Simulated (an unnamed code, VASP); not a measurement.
# Cross-check of GdZn between VASP and the unnamed code, part 2 of 2

Aim: how closely do two programs agree when they are given the same cell, functional and k mesh?  The cell comes out of the VASP series on this material, whose earlier steps may have relaxed, scaled or displaced it; both programs get it as it stands.

VASP 6.6.1 and the unnamed code.

So far: Set-up; the unnamed code: relaxation of cell and atoms, PBEsol.

**3. VASP: relaxation of cell and atoms, PBEsol**

Level of this step: PBEsol, spin-polarised from a ferromagnetic start (one magnetic atom a cell); plane waves and PAW (Gd, Zn) (VASP).

The same cell, functional, mesh and smearing now go to VASP, with its own data sets and cutoff.

Lines of VASP's logs that name or quote its potential files are left out.

The input, INCAR:

```
SYSTEM = GdZn
PREC = Accurate
ENCUT = 450
EDIFF = 1E-06
NELM = 150
ISMEAR = 1
SIGMA = 0.15
LREAL = .FALSE.
ALGO = Normal
GGA = PS
NBANDS = 27
ISPIN = 2
MAGMOM = 7 0
LASPH = .TRUE.
LMAXMIX = 6
AMIX = 0.2
BMIX = 1E-04
AMIX_MAG = 0.8
BMIX_MAG = 1E-04
LORBIT = 11
LWAVE = .FALSE.
LCHARG = .FALSE.
KPAR = 4
IBRION = 2
NSW = 50
ISIF = 3
EDIFFG = -0.006
```

The input, POSCAR:

```
GdZn
1.0
    3.5357627644      0.0000000000      0.0000000000
    0.0000000000      3.5357627644      0.0000000000
    0.0000000000      0.0000000000      3.5357627644
Gd Zn
1 1
Direct
    0.0000000000      0.0000000000      0.0000000000
    0.5000000000      0.5000000000      0.5000000000
```

The input, KPOINTS:

```
Automatic mesh
0
Gamma
12 12 12
0 0 0
```

The projector-augmented-wave data sets are Gd and Zn (PBE family, release 64).

On the command line:

```sh
> mpirun -np 4 vasp_std
```

Numbers of over 12 decimals in the logs are rounded to 6 here.

The log of the run:

```text
[banner, memory and clock lines left out]
running    4 mpi-ranks, on    1 nodes
 distrk:  each k-point on    1 cores,    4 groups
 distr:  one band on    1 cores,    1 groups

 POSCAR found type information on POSCAR GdZn
 POSCAR found :  2 types and       2 ions
|                                                                             |
|               ----> ADVICE to this user running VASP <----                  |
|                                                                             |
|     You enforced a specific xc type in the INCAR file but a different       |
|     [... a line on the potential file left out ...]
|     I HOPE YOU KNOW WHAT YOU ARE DOING!                                     |
|                                                                             |

 LDA part: xc-table for (Slater+PW92), standard interpolation
 POSCAR, INCAR and KPOINTS ok, starting setup
 FFT: planning ... GRIDC
 FFT: planning ... GRID_SOFT
 FFT: planning ... GRID
 WAVECAR not read
 entering main loop
       N       E                     dE             d eps       ncg     rms          rms(c)
DAV:   1     0.162483332920E+03    0.16248E+03   -0.10229E+04 12329   0.492E+03
DAV:   2     0.125371202425E+02   -0.14995E+03   -0.12838E+03 11338   0.367E+02
DAV:   3    -0.955383655591E+01   -0.22091E+02   -0.21443E+02 12588   0.119E+02
DAV:   4    -0.123811788157E+02   -0.28273E+01   -0.28064E+01 17779   0.300E+01
DAV:   5    -0.125108127449E+02   -0.12963E+00   -0.12947E+00 15708   0.791E+00    0.423E+01
DAV:   6    -0.140917382127E+02   -0.15809E+01   -0.37742E+00 12357   0.605E+01    0.301E+01
DAV:   7    -0.143178419626E+02   -0.22610E+00   -0.71936E-01 15968   0.145E+01    0.323E+01
DAV:   8    -0.143220154136E+02   -0.41735E-02   -0.38416E-02 12412   0.103E+00    0.340E+01
DAV:   9    -0.143157740668E+02    0.62413E-02   -0.77490E-03 15448   0.892E-01    0.240E+01
DAV:  10    -0.143126890523E+02    0.30850E-02   -0.10211E-02 12712   0.147E+00    0.136E+01
DAV:  11    -0.143103612497E+02    0.23278E-02   -0.13679E-02 14688   0.145E+00    0.635E+00
DAV:  12    -0.143137818217E+02   -0.34206E-02   -0.76549E-03 13261   0.134E+00    0.273E+00
DAV:  13    -0.143136812528E+02    0.10057E-03   -0.59902E-04 14712   0.219E-01    0.884E-01
DAV:  14    -0.143136890388E+02   -0.77860E-05   -0.74425E-05 15525   0.834E-02    0.173E-01
DAV:  15    -0.143137002317E+02   -0.11193E-04   -0.13241E-05 13045   0.348E-02    0.955E-02
DAV:  16    -0.143136999657E+02    0.26596E-06   -0.10974E-06  9307   0.899E-03
   1 F= -.14313700E+02 E0= -.14313317E+02  d E =-.143137E+02  mag=     7.4449
[...]
2 F= -.14313740E+02 E0= -.14313349E+02  d E =-.399483E-04  mag=     7.4475
[...]
3 F= -.14313762E+02 E0= -.14313374E+02  d E =-.617247E-04  mag=     7.4445
 curvature:  -0.12 expect dE=-0.477E-04 dE for cont linesearch -0.477E-04
 ZBRENT: interpolating
 opt :   0.4166  next Energy=   -14.313798 (dE=-0.985E-04)
 bond charge predicted
       N       E                     dE             d eps       ncg     rms          rms(c)
DAV:   1    -0.143145693647E+02   -0.80812E-03   -0.52566E-03 12951   0.136E+00    0.126E+00
DAV:   2    -0.143138977689E+02    0.67160E-03   -0.15498E-03 11895   0.111E+00    0.378E-01
DAV:   3    -0.143138358942E+02    0.61875E-04   -0.15453E-04 15740   0.179E-01    0.271E-01
DAV:   4    -0.143138088318E+02    0.27062E-04   -0.22870E-05 15930   0.839E-02    0.439E-02
DAV:   5    -0.143137961770E+02    0.12655E-04   -0.14174E-05 16659   0.567E-02    0.102E-01
DAV:   6    -0.143137906338E+02    0.55432E-05   -0.57510E-06 12644   0.196E-02    0.862E-02
DAV:   7    -0.143137904194E+02    0.21440E-06   -0.11484E-06  7764   0.617E-03
   4 F= -.14313790E+02 E0= -.14313403E+02  d E =-.904537E-04  mag=     7.4463
 curvature:  -0.09 expect dE=-0.397E-07 dE for cont linesearch -0.397E-07
 trial: gam=-0.02915 g(F)=  0.108E-65 g(S)=  0.421E-06 ort = 0.140E-04 (trialstep = 0.883E+00)
 search vector abs. value=  0.480E-09
 reached required accuracy - stopping structural energy minimisation
```

OUTCAR, selected parts (step 3):

```text
ion  position               nearest neighbor table
   1  0.000  0.000  0.000-   2 3.06   2 3.06   2 3.06   2 3.06   2 3.06   2 3.06   2 3.06   2 3.06

  LATTYP: Found a simple cubic cell.
 ALAT       =     3.5357627644

 Subroutine GETGRP returns: Found 48 space group operations
 (whereof 48 operations were pure point group operations)

The static configuration has the point symmetry O_h .

 Found     84 irreducible k-points:

   k-points           NKPTS =     84   k-points in BZ     NKDIM =     84   number of bands    NBANDS=     27

   dimension x,y,z NGX =    24 NGY =   24 NGZ =   24
   dimension x,y,z NGXF=    48 NGYF=   48 NGZF=   48

   ENCUT  =  450.0 eV  33.07 Ry    5.75 a.u.   6.12  6.12  6.12*2*pi/ulx,y,z

   NELECT =      30.0000    total number of electrons

 k-points in reciprocal lattice and weights: Automatic mesh
   0.00000000  0.00000000  0.00000000       0.001
   0.08333333  0.00000000  0.00000000       0.003
   0.16666667  0.00000000  0.00000000       0.003
   0.25000000  0.00000000  0.00000000       0.003
   0.33333333  0.00000000  0.00000000       0.003
   0.41666667  0.00000000  0.00000000       0.003
   0.50000000  0.00000000  0.00000000       0.002
   0.08333333  0.08333333  0.00000000       0.007
   0.16666667  0.08333333  0.00000000       0.014
[...]
0.50000000  0.50000000  0.41666667       0.003
   0.50000000  0.50000000  0.50000000       0.001

 average (electrostatic) potential at core
       1 -42.2361       2 -36.0312

 E-fermi :   3.1092

 spin component 1
 k-point     1 :       0.0000    0.0000    0.0000
  band No.  band energies     occupation
    ...
     15      -1.3849      1.00000
     16      -1.3849      1.00000
     17      -1.3434      1.00000
     18       2.5867      1.00000
     19       2.5867      1.00000
     20       7.6657      0.00000
     21       7.6657      0.00000
     22       7.6657      0.00000
     23       8.2008      0.00000
     24       8.2008      0.00000
    ...

 k-point     2 :       0.0833    0.0000    0.0000
  band No.  band energies     occupation
    ...
     15      -1.3814      1.00000
     16      -1.3814      1.00000
     17      -1.3428      1.00000
     18       2.6077      1.00001
     19       2.6123      1.00001
     20       6.9241      0.00000
     21       6.9241      0.00000
     22       7.6758      0.00000
     23       7.7953      0.00000
     24       8.9989      0.00000
    ...

 k-point     3 :       0.1667    0.0000    0.0000
  band No.  band energies     occupation
    ...
     15      -1.3700      1.00000
     16      -1.3700      1.00000
     17      -1.3411      1.00000
     18       2.5527      1.00000
     19       2.6847      1.00023
     20       6.0663     -0.00000
     21       6.0663     -0.00000
     22       7.1761      0.00000
     23       7.7036      0.00000
     24      10.0355      0.00000
    ...

 k-point     4 :       0.2500    0.0000    0.0000
  band No.  band energies     occupation
    ...
     15      -1.3526      1.00000
     16      -1.3526      1.00000
     17      -1.3385      1.00000
     18       2.1488      1.00000
     19       2.7899      1.00517
     20       5.3391     -0.00000
     21       5.3391     -0.00000
     22       7.0828      0.00000
     23       7.7422      0.00000
     24      11.0936      0.00000
    ...

 k-point     5 :       0.3333    0.0000    0.0000
  band No.  band energies     occupation
    ...
     15      -1.3360      1.00000
     16      -1.3341      1.00000
     17      -1.3341      1.00000
     18       1.3425      1.00000
     19       2.9034      1.03276
     20       4.7881     -0.00000
     21       4.7881     -0.00000
     22       7.6812      0.00000
     23       7.7818      0.00000
     24      11.8268      0.00000
    ...

 k-point     6 :       0.4167    0.0000    0.0000
  band No.  band energies     occupation
    ...
     15      -1.3341      1.00000
     16      -1.3197      1.00000
     17      -1.3197      1.00000
     18       0.3529      1.00000
     19       2.9927      0.98387
     20       4.4441     -0.00000
     21       4.4441     -0.00000
     22       7.8114      0.00000
     23       8.6366      0.00000
     24      11.3002      0.00000
    ...

  Total       -0.0024120     -0.0024120     -0.0024120      0.0000000     -0.0000000      0.0000000
  in kB       -0.0876372     -0.0876372     -0.0876372      0.0000000     -0.0000000      0.0000000
  external PRESSURE =      -0.0876372 kB  Pullay stress =       0.0000000 kB

  energy-cutoff  :      450.00
  volume of cell :       44.10
      direct lattice vectors                 reciprocal lattice vectors
     3.532910978  0.000000000  0.000000000     0.283052702 -0.000000000  0.000000000
     0.000000000  3.532910978 -0.000000000     0.000000000  0.283052702 -0.000000000
    -0.000000000  0.000000000  3.532910978    -0.000000000  0.000000000  0.283052702

 POSITION                                       TOTAL-FORCE (eV/Angst)
 -----------------------------------------------------------------------------------
      0.00000      0.00000      0.00000        -0.000000     -0.000000      0.000000
      1.76646      1.76646      1.76646         0.000000      0.000000      0.000000
 -----------------------------------------------------------------------------------
    total drift:                                0.000000      0.000000     -0.000000

  FREE ENERGIE OF THE ION-ELECTRON SYSTEM (eV)
  ---------------------------------------------------
  free  energy   TOTEN  =       -14.3137904194 eV

  energy  without entropy=      -14.3126275117  energy(sigma->0) =      -14.31340278

 reached required accuracy - stopping structural energy minimisation

 total charge
# of ion       s       p       d       f       tot
--------------------------------------------------
    1        2.052   5.570   0.593   6.996  15.211
    2        0.698   0.423   9.688   0.000  10.809
--------------------------------------------------
tot          2.750   5.993  10.280   6.996  26.020

 magnetization (x)
# of ion       s       p       d       f       tot
--------------------------------------------------
    1        0.002  -0.057   0.196   6.792   6.933
    2       -0.024   0.021   0.013   0.000   0.010
--------------------------------------------------
tot         -0.022  -0.036   0.209   6.792   6.943

[... 6 further parts left out ...]
```

Without U or exact exchange the f electrons of Gd come out too delocalised, which can shrink the cell and pin f bands at the Fermi level.

**4. Differences**

Known differences besides the PAW data sets themselves: both relaxations stop at a tolerance, which leaves soft axes loose, and VASP keeps its plane-wave basis; the cutoff is 420 eV in the unnamed code and 450 eV in VASP; the unnamed code makes its cores anew for this functional, VASP keeps those of its PBE data sets; the unnamed code adds a Pulay correction to the stress that steers its cell, VASP none; site moments are counted in spheres of each program's own size. Total energies have different zeros and are not compared.

Both answers:

| quantity | unnamed code | VASP | difference |
| --- | --- | --- | --- |
| volume (Å³) | 44.20 | 44.10 | +0.24 % |
| edge a after relaxation, in the typed setting (Å) | 3.536 | 3.533 | +0.08 % |
| total moment (μB) | 7.45 | 7.45 | 0.00 |
| moment on Gd1 (μB) | 7.12 | 6.93 | +0.19 |

The walks stopped with 0.01 GPa left in the unnamed code and -0.01 GPa in VASP; each walk ends within a tolerance, so the volume difference is uncertain by about these residues over the bulk modulus, most in soft cells.

**5. VASP: relaxation of cell and atoms, r2SCAN with rVV10**

The relaxed volume is the usual yardstick between codes: its relative difference is about their pressure difference at one cell divided by the bulk modulus. The cell compared in this pair holds 45.20 Å³, against 44.20 Å³ for the pair before.

INCAR: that of step 3 with these lines changed.

```diff
@@ -9,3 +9,8 @@
 ALGO = Normal
-GGA = PS
+METAGGA = R2SCAN
+LUSE_VDW = .TRUE.
+IVDW_NL = 2
+BPARAM = 11.95
+CPARAM = 0.0093
+LASPH = .TRUE.
 NBANDS = 27
@@ -13,3 +18,2 @@
 MAGMOM = 7 0
-LASPH = .TRUE.
 LMAXMIX = 6
```

The input, POSCAR:

```
GdZn
1.0
    3.5621787574      0.0000000000      0.0000000000
    0.0000000000      3.5621787574      0.0000000000
    0.0000000000      0.0000000000      3.5621787574
Gd Zn
1 1
Direct
    0.0000000000      0.0000000000      0.0000000000
    0.5000000000      0.5000000000      0.5000000000
```

KPOINTS is that of step 3.

On the command line:

```sh
> mpirun -np 4 vasp_std
```

The log of the run:

```text
[banner, memory and clock lines left out]
running    4 mpi-ranks, on    1 nodes
[...]
|                                                                             |
|               ----> ADVICE to this user running VASP <----                  |
|                                                                             |
|     You have switched on vdW-DFT.                                           |
|     This routine was written and supplied by Jiri Klimes. We recommend      |
|     that you carefully read and cite the following publications:            |
|       J. Klimes, D.R. Bowler, A. Michelides                                 |
|          J. Phys.: Cond Matt. 22 022201 (2010)                              |
|       J. Klimes, D.R. Bowler, A. Michelides                                 |
|          Phys. Rev. B. 83, 195131 (2011)                                    |
|     and references therein.                                                 |
|                                                                             |

[...]
Total rVV10 correction in eV:      0.8309049    31.3692105
DAV:  10    -0.498400246294E+02    0.57732E-02   -0.21447E-02 14056   0.173E+00    0.781E+00
Total rVV10 correction in eV:      0.8312014    31.3692105
Total rVV10 correction in eV:      0.8312014    31.3692105
Total rVV10 correction in eV:      0.8312014    31.3692105
Total rVV10 correction in eV:      0.8312014    31.3692105
DAV:  11    -0.498425090945E+02   -0.24845E-02   -0.66782E-03 14712   0.585E-01    0.314E+00
Total rVV10 correction in eV:      0.8309988    31.3692105
[...]
Total rVV10 correction in eV:      0.8301680    31.3692109
Total rVV10 correction in eV:      0.8301773    31.3692109
Total rVV10 correction in eV:      0.8301773    31.3692109
Total rVV10 correction in eV:      0.8301773    31.3692109
Total rVV10 correction in eV:      0.8301773    31.3692109
   2 F= -.49843085E+02 E0= -.49843236E+02  d E =-.968509E-04  mag=     7.7461
[... from here on, the cycles between the ionic steps are left out ...]
   3 F= -.49843097E+02 E0= -.49843249E+02  d E =-.109072E-03  mag=     7.7458
   4 F= -.49843036E+02 E0= -.49843186E+02  d E =-.485939E-04  mag=     7.7457
   5 F= -.49843073E+02 E0= -.49843224E+02  d E =-.852611E-04  mag=     7.7458
[...]
reached required accuracy - stopping structural energy minimisation
```

OUTCAR, selected parts (step 5):

```text
  Total       -0.0092420     -0.0092420     -0.0092420      0.0000000      0.0000000      0.0000000
  in kB       -0.3282244     -0.3282244     -0.3282244      0.0000000      0.0000000      0.0000000
  external PRESSURE =      -0.3282244 kB  Pullay stress =       0.0000000 kB

 POSITION                                       TOTAL-FORCE (eV/Angst)
 -----------------------------------------------------------------------------------
      0.00000      0.00000      0.00000         0.000000     -0.000000      0.000000
      1.77994      1.77994      1.77994        -0.000000      0.000000      0.000000
 -----------------------------------------------------------------------------------
    total drift:                               -0.000000      0.000000      0.000000

  FREE ENERGIE OF THE ION-ELECTRON SYSTEM (eV)
  ---------------------------------------------------
  free  energy   TOTEN  =       -49.8430730827 eV

  energy  without entropy=      -49.8435246190  energy(sigma->0) =      -49.84322359

 magnetization (x)
# of ion       s       p       d       f       tot
--------------------------------------------------
    1       -0.002  -0.109   0.245   6.876   7.010
    2       -0.034   0.035   0.016   0.000   0.017
--------------------------------------------------
tot         -0.036  -0.075   0.262   6.876   7.027

[... 2 parts as in an earlier step ...]

[... 2 further parts left out ...]
[key lines of the parts left out:]
E-fermi :   3.0666
```

SCAN-type functionals tend to overstate the moments of itinerant magnets.

**6. The unnamed code: relaxation of cell and atoms, r2SCAN with rVV10**

The same cell, functional, mesh and smearing now go to the unnamed code, which takes its cutoff from its data sets.

The cell comes out of the VASP series on this material, whose earlier steps may have relaxed, scaled or displaced it; both programs get it as it stands.

The input, input.yaml:

```yaml
crystal:
  lattice:
    - [3.5621787574, 0.0, 0.0]
    - [0.0, 3.5621787574, 0.0]
    - [0.0, 0.0, 3.5621787574]
  atoms:
    - { symbol: Gd, position: [0.0, 0.0, 0.0], spin: 7.0 }
    - { symbol: Zn, position: [0.5, 0.5, 0.5] }
hamiltonian:
  xc: r2scan
  pseudopotentials: { kind: paw }
  dispersion: rvv10
magnetization:
  spin_polarized: true
kpoints:
  mp_grid: { grid: [12, 12, 12] }
scf:
  occupations: { method: methfessel_paxton, width: 0.15 }
relax:
  f_tol: 0.01
  max_steps: 60
  cell: { stress_tol: 0.05 }
output:
  forces: true
  stress: true
```

On the command line:

```sh
> dft run input.yaml --threads 4 --pin off --max-ram 9216MiB --backend cpu --events-out ev --progress --plain --runs-dir out
```

The log of the run:

```text
[...]
Crystal: 2 atoms, lattice volume = 45.201 Å³
Basis set: ecut = 500 eV, 1189 PW (Γ), exchange–correlation on 120×120×120 points (64 copies of the dense FFT grid, shifted against one another)
Bands: 23, of which v1, the nominal top of the filled ones, is band 15 counted from 1 (14 counted from 0)
Symmetry: 48 space group operations
[...]
0.000000      -0.028469       0.000000
        0.000000       0.000000      -0.028469
  P = ⅓ Tr σ = -0.0285 GPa (-0.285 kbar)
--- Relaxed structure (2 steps of the walk, 2 accepted, 1 SCFs on fresh bases) ---
[...]
cell:  # Å, volume = 45.2691 Å³
    - [3.563970, 0, 0.0]
    - [0, 3.563970, 0.0]
    - [0.0, 0.0, 3.563970]
  atoms:
    - { symbol: Gd, position: [0, 0, 0] }
    - { symbol: Zn, position: [0.5, 0.5, 0.5] }
[key lines of the parts left out:]
SCF converged after 6 iterations
Magnetization: 7.7614 μB (18.8807 up, 11.1193 down)
Free energy (F): -12669.013163 eV
Fermi energy:    12.494675 eV
```

Wall time 22 s (4 threads of Arm Neoverse V1, shared host); peak memory 0.66 GiB.

**7. Comparison**

What differs besides the data sets and the points named for the pairs above, as far as they apply: VASP keeps PBE cores, the unnamed code makes them for the functional; the cutoff is 500 eV in the unnamed code and 450 eV in VASP. Total energies have different zeros and are not compared.

The two programs side by side:

| quantity | unnamed code | VASP | difference |
| --- | --- | --- | --- |
| volume (Å³) | 45.27 | 45.11 | +0.35 % |
| edge a after relaxation, in the typed setting (Å) | 3.564 | 3.560 | +0.12 % |
| total moment (μB) | 7.76 | 7.75 | +0.02 |
| moment on Gd1 (μB) | 7.30 | 7.01 | +0.29 |

The walks stopped with -0.03 GPa left in the unnamed code and -0.03 GPa in VASP; each walk ends within a tolerance, so the volume difference is uncertain by about these residues over the bulk modulus, most in soft cells.

**8. Results**

- difference in volume (relaxation of cell and atoms, PBEsol): 0.24 %
- difference in volume (relaxation of cell and atoms, r2SCAN with rVV10): 0.35 %

What this shows: The difference in volume is 0.35 % (relaxation of cell and atoms, r2SCAN with rVV10), within the 1.2 % picked in this series as the mark of a large difference, as far as the stopping tolerances let one tell. How closely two codes agree says nothing of how well the functional describes the real material.

[Lines on the potential files, build, host, timing and source positions are cut from VASP's logs without a mark.]

[Logs are printed without paths, hosts, clocks, repeated set-up lines and the standing remarks that a program may print on its own settings, such as how far it seeks lower states.]

[Hosts, paths, dates, database ids (printed as entryN), source tags and the programs' standing remarks are cut or masked in the printed files.]
